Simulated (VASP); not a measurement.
# MgF2: NMR shieldings, part 2 of 3

Aim: NMR shielding tensors and field gradients of MgF2. The cell has space group Pa-3. The start is a cell from a database of measured crystal structures.

VASP 6.6.1, plane waves and PAW; the level of theory is named at each step.

So far. Step 2 (Ground state): The cell has a gap of 7.60 eV on this mesh and a pressure of +9.0 GPa, which holds the misfit of the given cell and coordinates with this functional, and any error of cutoff, mesh and data sets.

### 3. Shielding tensors

This step: chemical shifts by linear response (GIPAW), LDA; plane waves and PAW (Mg, F) (VASP 6.6.1).

LCHIMAG computes the induced currents by linear response. It needs tightly converged orbitals and a cutoff well above the default; LEFG adds the field gradients at no cost.

The input, INCAR:

```
SYSTEM = MgF2
PREC = Accurate
ENCUT = 520
EDIFF = 1E-08
NELM = 100
ISMEAR = 0
SIGMA = 0.01
LREAL = Auto
ALGO = Normal
GGA = CA
NBANDS = 44
LWAVE = .FALSE.
LCHARG = .FALSE.
KPAR = 4
LCHIMAG = .TRUE.
LEFG = .TRUE.
DQ = 0.001
ICHIBARE = 1
LNMR_SYM_RED = .TRUE.
```

The input, POSCAR:

```
MgF2
1.0
    4.7615000000      0.0000000000      0.0000000000
    0.0000000000      4.7615000000      0.0000000000
    0.0000000000      0.0000000000      4.7615000000
Mg F
4 8
Direct
    0.0000000000      0.5000000000      0.5000000000
    0.5000000000      0.5000000000      0.0000000000
    0.5000000000      0.0000000000      0.5000000000
    0.0000000000      0.0000000000      0.0000000000
    0.3451000000      0.1549000000      0.8451000000
    0.1549000000      0.8451000000      0.3451000000
    0.8451000000      0.3451000000      0.1549000000
    0.6549000000      0.6549000000      0.6549000000
    0.6549000000      0.8451000000      0.1549000000
    0.8451000000      0.1549000000      0.6549000000
    0.1549000000      0.6549000000      0.8451000000
    0.3451000000      0.3451000000      0.3451000000
```

The input, KPOINTS:

```
Automatic mesh
0
Gamma
4 4 4
0 0 0
```

PAW data sets: Mg and F (LDA family, release 64).

The run is started by

```sh
mpirun -np 4 vasp_std
```

The log of the run:

```text
[banner, memory and clock lines left out]
running    4 mpi-ranks, on    1 nodes
 distrk:  each k-point on    1 cores,    4 groups
 distr:  one band on    1 cores,    1 groups

 POSCAR found type information on POSCAR MgF
 POSCAR found :  2 types and      12 ions
 LDA part: xc-table for (Slater(with rela. corr.)+CA(PZ))
 , standard interpolation
 POSCAR, INCAR and KPOINTS ok, starting setup
 FFT: planning ... GRIDC
 FFT: planning ... GRID_SOFT
 FFT: planning ... GRID
 WAVECAR not read
 entering main loop
       N       E                     dE             d eps       ncg     rms          rms(c)
DAV:   1     0.344209880262E+03    0.34421E+03   -0.36832E+04  1024   0.141E+03
DAV:   2    -0.587051543027E+02   -0.40292E+03   -0.39661E+03  1164   0.327E+02
DAV:   3    -0.745093909958E+02   -0.15804E+02   -0.15758E+02  1188   0.627E+01
DAV:   4    -0.745989923676E+02   -0.89601E-01   -0.89568E-01  1160   0.539E+00
DAV:   5    -0.745994103097E+02   -0.41794E-03   -0.41791E-03  1124   0.366E-01    0.135E+01
DAV:   6    -0.696976737841E+02    0.49017E+01   -0.16463E+01  1132   0.219E+01    0.387E+00
DAV:   7    -0.695957343084E+02    0.10194E+00   -0.25112E-01  1052   0.242E+00    0.247E+00
DAV:   8    -0.695418142911E+02    0.53920E-01   -0.60937E-02  1152   0.200E+00    0.300E-01
DAV:   9    -0.695408410871E+02    0.97320E-03   -0.57858E-03  1152   0.436E-01    0.839E-02
DAV:  10    -0.695408616793E+02   -0.20592E-04   -0.17270E-04  1072   0.808E-02    0.639E-03
DAV:  11    -0.695408617647E+02   -0.85344E-07   -0.25344E-06  1184   0.875E-03    0.266E-03
DAV:  12    -0.695408617760E+02   -0.11377E-07   -0.24594E-08   876   0.983E-04    0.181E-03
DAV:  13    -0.695408617273E+02    0.48706E-07   -0.19103E-07  1116   0.251E-03    0.111E-04
DAV:  14    -0.695408617279E+02   -0.58208E-09   -0.18465E-09   584   0.257E-04
ion   1
     0.0000000     0.4174240     0.4174240     0.0000000    -0.4174240     0.0000000
     0.0000337     0.4174240     0.4174240     0.0000000    -0.4174240     0.0000000
     0.0000464     0.4174240     0.4174240     0.0000000    -0.4174240     0.0000000
     0.0000638     0.4174240     0.4174240     0.0000000    -0.4174240     0.0000000
     0.0000879     0.4174240     0.4174240     0.0000000    -0.4174240     0.0000000

     0.0000000     5.7195546     5.7195546     0.0000000    -5.7195546     0.0000000
     0.0000337     5.7195487     5.7195487     0.0000000    -5.7195487     0.0000000
     0.0000464     5.7195450     5.7195450     0.0000000    -5.7195450     0.0000000
     0.0000638     5.7195388     5.7195388     0.0000000    -5.7195388     0.0000000
     0.0000879     5.7195285     5.7195285     0.0000000    -5.7195285     0.0000000

ion   2
     0.0000000     0.4174240    -0.4174240     0.0000000     0.4174240    -0.0000000
     0.0000337     0.4174240    -0.4174240     0.0000000     0.4174240    -0.0000000
     0.0000464     0.4174240    -0.4174240     0.0000000     0.4174240    -0.0000000
     0.0000638     0.4174240    -0.4174240     0.0000000     0.4174240    -0.0000000
     0.0000879     0.4174240    -0.4174240     0.0000000     0.4174240    -0.0000000

     0.0000000     5.7195546    -5.7195546     0.0000000     5.7195546    -0.0000000
     0.0000337     5.7195487    -5.7195487     0.0000000     5.7195487    -0.0000000
     0.0000464     5.7195450    -5.7195450     0.0000000     5.7195450    -0.0000000
     0.0000638     5.7195388    -5.7195388     0.0000000     5.7195388    -0.0000000
     0.0000879     5.7195285    -5.7195285     0.0000000     5.7195285    -0.0000000

ion   3
     0.0000000    -0.4174240     0.4174240    -0.0000000     0.4174240    -0.0000000
     0.0000337    -0.4174240     0.4174240    -0.0000000     0.4174240    -0.0000000
     0.0000464    -0.4174240     0.4174240    -0.0000000     0.4174240    -0.0000000
     0.0000638    -0.4174240     0.4174240    -0.0000000     0.4174240    -0.0000000
     0.0000879    -0.4174240     0.4174240    -0.0000000     0.4174240    -0.0000000

     0.0000000    -5.7195546     5.7195546    -0.0000000     5.7195546    -0.0000000
     0.0000337    -5.7195487     5.7195487    -0.0000000     5.7195487    -0.0000000
     0.0000464    -5.7195450     5.7195450    -0.0000000     5.7195450    -0.0000000
     0.0000638    -5.7195388     5.7195388    -0.0000000     5.7195388    -0.0000000
     0.0000879    -5.7195285     5.7195285    -0.0000000     5.7195285    -0.0000000

ion   4
     0.0000000    -0.4174240    -0.4174240    -0.0000000    -0.4174240     0.0000000
     0.0000337    -0.4174240    -0.4174240    -0.0000000    -0.4174240     0.0000000
     0.0000464    -0.4174240    -0.4174240    -0.0000000    -0.4174240     0.0000000
     0.0000638    -0.4174240    -0.4174240    -0.0000000    -0.4174240     0.0000000
     0.0000879    -0.4174240    -0.4174240    -0.0000000    -0.4174240     0.0000000

     0.0000000    -5.7195546    -5.7195546    -0.0000000    -5.7195546     0.0000000
     0.0000337    -5.7195487    -5.7195487    -0.0000000    -5.7195487     0.0000000
     0.0000464    -5.7195450    -5.7195450    -0.0000000    -5.7195450     0.0000000
     0.0000638    -5.7195388    -5.7195388    -0.0000000    -5.7195388     0.0000000
     0.0000879    -5.7195285    -5.7195285    -0.0000000    -5.7195285     0.0000000

ion   5
     0.0000000    -4.2687437    -4.2687437     0.0000000     4.2687437    -0.0000000
     0.0000310    -4.2687436    -4.2687436     0.0000000     4.2687436    -0.0000000
     0.0000427    -4.2687436    -4.2687436     0.0000000     4.2687436    -0.0000000
     0.0000588    -4.2687435    -4.2687435     0.0000000     4.2687435    -0.0000000
     0.0000810    -4.2687434    -4.2687434     0.0000000     4.2687434    -0.0000000

     0.0000000   -19.7140031   -19.7140031     0.0000000    19.7140031    -0.0000000
     0.0000310   -19.7139952   -19.7139952     0.0000000    19.7139952    -0.0000000
     0.0000427   -19.7139900   -19.7139900     0.0000000    19.7139900    -0.0000000
     0.0000588   -19.7139812   -19.7139812     0.0000000    19.7139812    -0.0000000
     0.0000810   -19.7139664   -19.7139664     0.0000000    19.7139664    -0.0000000

ion   6
     0.0000000    -4.2687437     4.2687437     0.0000000    -4.2687437    -0.0000000
     0.0000310    -4.2687436     4.2687436     0.0000000    -4.2687436    -0.0000000
     0.0000427    -4.2687436     4.2687436     0.0000000    -4.2687436    -0.0000000
     0.0000588    -4.2687435     4.2687435     0.0000000    -4.2687435    -0.0000000
     0.0000810    -4.2687434     4.2687434     0.0000000    -4.2687434    -0.0000000

     0.0000000   -19.7140031    19.7140031     0.0000000   -19.7140031    -0.0000000
     0.0000310   -19.7139952    19.7139952     0.0000000   -19.7139952    -0.0000000
[...]
RMM:   7    -0.201016233482E+03   -0.12223E-05   -0.12643E-06  1280   0.199E-03
RMM:   8    -0.201016233548E+03   -0.65405E-07   -0.13642E-07  1054   0.574E-04
RMM:   9    -0.201016233555E+03   -0.76129E-08   -0.83095E-09   887   0.229E-04
       N       E                     dE             d eps       ncg     rms
RLQ:   1    -0.397159789836E+01   -0.39716E+01   -0.45004E+00  1325   0.638E+00
RLQ:   2    -0.406682313384E+01   -0.95225E-01   -0.13986E-01  1755   0.100E+00
RLQ:   3    -0.406928571086E+01   -0.24626E-02   -0.31526E-03  1791   0.130E-01
RLQ:   4    -0.406937149111E+01   -0.85780E-04   -0.14151E-04  1645   0.257E-02
RLQ:   5    -0.406937625143E+01   -0.47603E-05   -0.71706E-06  1460   0.525E-03
RLQ:   6    -0.406937650317E+01   -0.25174E-06   -0.47034E-07  1227   0.127E-03
RLQ:   7    -0.406937652286E+01   -0.19688E-07   -0.26235E-08   954   0.350E-04
RLQ:   8    -0.406937652380E+01   -0.93986E-09   -0.15507E-09   776   0.183E-04
BDIR= 3  IDIR= 1  IQ= -1
DAV:   1    -0.826138953214E+03   -0.82614E+03   -0.60116E-02   976   0.118E+00
DAV:   2    -0.826139250495E+03   -0.29728E-03   -0.29728E-03  1192   0.255E-01
DAV:   3    -0.826139251106E+03   -0.61096E-06   -0.61099E-06  1064   0.121E-02
DAV:   4    -0.826139251110E+03   -0.40334E-08   -0.41019E-08  1012   0.956E-04
       N       E                     dE             d eps       ncg     rms
RMM:   1    -0.199883742618E+03   -0.19988E+03   -0.18529E+02  1616   0.587E+01
RMM:   2    -0.202188842851E+03   -0.23051E+01   -0.49958E+00  1827   0.618E+00
RMM:   3    -0.202340295473E+03   -0.15145E+00   -0.92509E-02  1825   0.863E-01
RMM:   4    -0.202343646622E+03   -0.33511E-02   -0.70024E-03  1823   0.174E-01
RMM:   5    -0.202343938268E+03   -0.29165E-03   -0.25094E-04  1738   0.359E-02
RMM:   6    -0.202343949287E+03   -0.11019E-04   -0.23124E-05  1484   0.848E-03
RMM:   7    -0.202343950387E+03   -0.11000E-05   -0.10871E-06  1285   0.195E-03
RMM:   8    -0.202343950441E+03   -0.53619E-07   -0.10376E-07  1035   0.543E-04
RMM:   9    -0.202343950446E+03   -0.55468E-08   -0.63887E-09   860   0.214E-04
BDIR= 3  IDIR= 1  IQ=  0
DAV:   1    -0.826142114227E+03   -0.82614E+03   -0.14346E-09   576   0.219E-04
DAV:   2    -0.826142114227E+03   -0.66279E-10   -0.85632E-11   568   0.522E-05
       N       E                     dE             d eps       ncg     rms
RMM:   1    -0.199884242136E+03   -0.19988E+03   -0.18530E+02  1615   0.587E+01
RMM:   2    -0.202188144544E+03   -0.23039E+01   -0.49889E+00  1827   0.618E+00
RMM:   3    -0.202338961058E+03   -0.15082E+00   -0.92059E-02  1825   0.863E-01
RMM:   4    -0.202342285213E+03   -0.33242E-02   -0.69417E-03  1819   0.174E-01
RMM:   5    -0.202342573345E+03   -0.28813E-03   -0.24785E-04  1729   0.358E-02
RMM:   6    -0.202342584186E+03   -0.10841E-04   -0.22753E-05  1473   0.845E-03
RMM:   7    -0.202342585265E+03   -0.10785E-05   -0.10639E-06  1267   0.194E-03
RMM:   8    -0.202342585317E+03   -0.52283E-07   -0.10127E-07  1029   0.539E-04
RMM:   9    -0.202342585322E+03   -0.53937E-08   -0.61862E-09   831   0.213E-04
BDIR= 3  IDIR= 1  IQ=  1
DAV:   1    -0.826144566084E+03   -0.82614E+03   -0.60114E-02   976   0.118E+00
DAV:   2    -0.826144863186E+03   -0.29710E-03   -0.29710E-03  1192   0.255E-01
DAV:   3    -0.826144863795E+03   -0.60906E-06   -0.60906E-06  1080   0.121E-02
DAV:   4    -0.826144863799E+03   -0.39649E-08   -0.40872E-08  1028   0.955E-04
       N       E                     dE             d eps       ncg     rms
RMM:   1    -0.199883854653E+03   -0.19988E+03   -0.18532E+02  1616   0.587E+01
RMM:   2    -0.202186548633E+03   -0.23027E+01   -0.49805E+00  1827   0.618E+00
RMM:   3    -0.202336567048E+03   -0.15002E+00   -0.91563E-02  1825   0.862E-01
RMM:   4    -0.202339861485E+03   -0.32944E-02   -0.68722E-03  1823   0.174E-01
RMM:   5    -0.202340145593E+03   -0.28411E-03   -0.24450E-04  1738   0.357E-02
RMM:   6    -0.202340156243E+03   -0.10650E-04   -0.22341E-05  1485   0.841E-03
RMM:   7    -0.202340157297E+03   -0.10546E-05   -0.10401E-06  1281   0.192E-03
RMM:   8    -0.202340157348E+03   -0.50912E-07   -0.98651E-08  1034   0.536E-04
RMM:   9    -0.202340157354E+03   -0.52317E-08   -0.59896E-09   858   0.213E-04
BDIR= 3  IDIR= 2  IQ= -1
DAV:   1    -0.826137338387E+03   -0.82614E+03   -0.60463E-02  1012   0.118E+00
DAV:   2    -0.826137637544E+03   -0.29916E-03   -0.29916E-03  1188   0.257E-01
DAV:   3    -0.826137638101E+03   -0.55711E-06   -0.55725E-06  1104   0.118E-02
DAV:   4    -0.826137638104E+03   -0.33262E-08   -0.33398E-08  1048   0.920E-04
       N       E                     dE             d eps       ncg     rms
RMM:   1    -0.198941077650E+03   -0.19894E+03   -0.18066E+02  1587   0.584E+01
RMM:   2    -0.200888869136E+03   -0.19478E+01   -0.41359E+00  1837   0.585E+00
RMM:   3    -0.201007686406E+03   -0.11882E+00   -0.78276E-02  1835   0.799E-01
RMM:   4    -0.201010591826E+03   -0.29054E-02   -0.56453E-03  1833   0.160E-01
RMM:   5    -0.201010847502E+03   -0.25568E-03   -0.24937E-04  1747   0.343E-02
RMM:   6    -0.201010859245E+03   -0.11743E-04   -0.24542E-05  1483   0.831E-03
RMM:   7    -0.201010860496E+03   -0.12503E-05   -0.12957E-06  1283   0.202E-03
RMM:   8    -0.201010860563E+03   -0.67076E-07   -0.13986E-07  1057   0.583E-04
RMM:   9    -0.201010860570E+03   -0.78036E-08   -0.85047E-09   890   0.231E-04
BDIR= 3  IDIR= 2  IQ=  0
DAV:   1    -0.826142114227E+03   -0.82614E+03   -0.14358E-09   576   0.219E-04
DAV:   2    -0.826142114227E+03   -0.16462E-09   -0.72246E-11   568   0.522E-05
       N       E                     dE             d eps       ncg     rms
RMM:   1    -0.198948680209E+03   -0.19895E+03   -0.18066E+02  1587   0.584E+01
RMM:   2    -0.200896041943E+03   -0.19474E+01   -0.41320E+00  1837   0.585E+00
RMM:   3    -0.201014451967E+03   -0.11841E+00   -0.77834E-02  1835   0.798E-01
RMM:   4    -0.201017332309E+03   -0.28803E-02   -0.56028E-03  1829   0.160E-01
RMM:   5    -0.201017585305E+03   -0.25300E-03   -0.24615E-04  1738   0.341E-02
RMM:   6    -0.201017596867E+03   -0.11563E-04   -0.24194E-05  1472   0.826E-03
RMM:   7    -0.201017598098E+03   -0.12306E-05   -0.12730E-06  1259   0.200E-03
RMM:   8    -0.201017598164E+03   -0.65836E-07   -0.13735E-07  1048   0.576E-04
RMM:   9    -0.201017598171E+03   -0.76643E-08   -0.83560E-09   865   0.229E-04
BDIR= 3  IDIR= 2  IQ=  1
DAV:   1    -0.826146273128E+03   -0.82615E+03   -0.60459E-02  1020   0.118E+00
DAV:   2    -0.826146571758E+03   -0.29863E-03   -0.29863E-03  1180   0.257E-01
DAV:   3    -0.826146572313E+03   -0.55485E-06   -0.55476E-06  1108   0.118E-02
DAV:   4    -0.826146572316E+03   -0.35228E-08   -0.33272E-08  1040   0.920E-04
       N       E                     dE             d eps       ncg     rms
RMM:   1    -0.198955155839E+03   -0.19896E+03   -0.18067E+02  1587   0.584E+01
RMM:   2    -0.200902073354E+03   -0.19469E+01   -0.41279E+00  1837   0.585E+00
RMM:   3    -0.201020075900E+03   -0.11800E+00   -0.77399E-02  1835   0.797E-01
RMM:   4    -0.201022931525E+03   -0.28556E-02   -0.55608E-03  1833   0.159E-01
RMM:   5    -0.201023181869E+03   -0.25034E-03   -0.24299E-04  1747   0.340E-02
RMM:   6    -0.201023193256E+03   -0.11387E-04   -0.23855E-05  1483   0.821E-03
RMM:   7    -0.201023194468E+03   -0.12115E-05   -0.12517E-06  1284   0.198E-03
RMM:   8    -0.201023194533E+03   -0.64701E-07   -0.13503E-07  1056   0.571E-04
RMM:   9    -0.201023194540E+03   -0.75372E-08   -0.82118E-09   885   0.227E-04
       N       E                     dE             d eps       ncg     rms
RLQ:   1    -0.399463153107E+01   -0.39946E+01   -0.46434E+00  1395   0.635E+00
RLQ:   2    -0.407810114312E+01   -0.83470E-01   -0.11813E-01  1742   0.946E-01
RLQ:   3    -0.408041140030E+01   -0.23103E-02   -0.27874E-03  1790   0.125E-01
RLQ:   4    -0.408049076896E+01   -0.79369E-04   -0.13694E-04  1646   0.254E-02
RLQ:   5    -0.408049584992E+01   -0.50810E-05   -0.66600E-06  1466   0.501E-03
RLQ:   6    -0.408049609082E+01   -0.24090E-06   -0.49284E-07  1229   0.123E-03
RLQ:   7    -0.408049611404E+01   -0.23223E-07   -0.26509E-08   917   0.330E-04
RLQ:   8    -0.408049611505E+01   -0.10090E-08   -0.21940E-09   773   0.181E-04
```

Run time: 6.5 min. Hardware: 4 MPI ranks of Intel Xeon Platinum 8259CL at 2.50GHz (Skylake/Cascade Lake), shared host; peak memory 1.4 GiB; 26 min of CPU time.

(Part 2 of 3 ends here.)

[Lines on the potential files, build, host, timing and source positions are cut from VASP's logs without a mark.]

[Logs are printed without paths, hosts, clocks, repeated set-up lines and the standing remarks that a program may print on its own settings, such as how far it seeks lower states.]

[Hosts, paths, dates, database ids (printed as entryN), source tags and the programs' standing remarks are cut or masked in the printed files.]
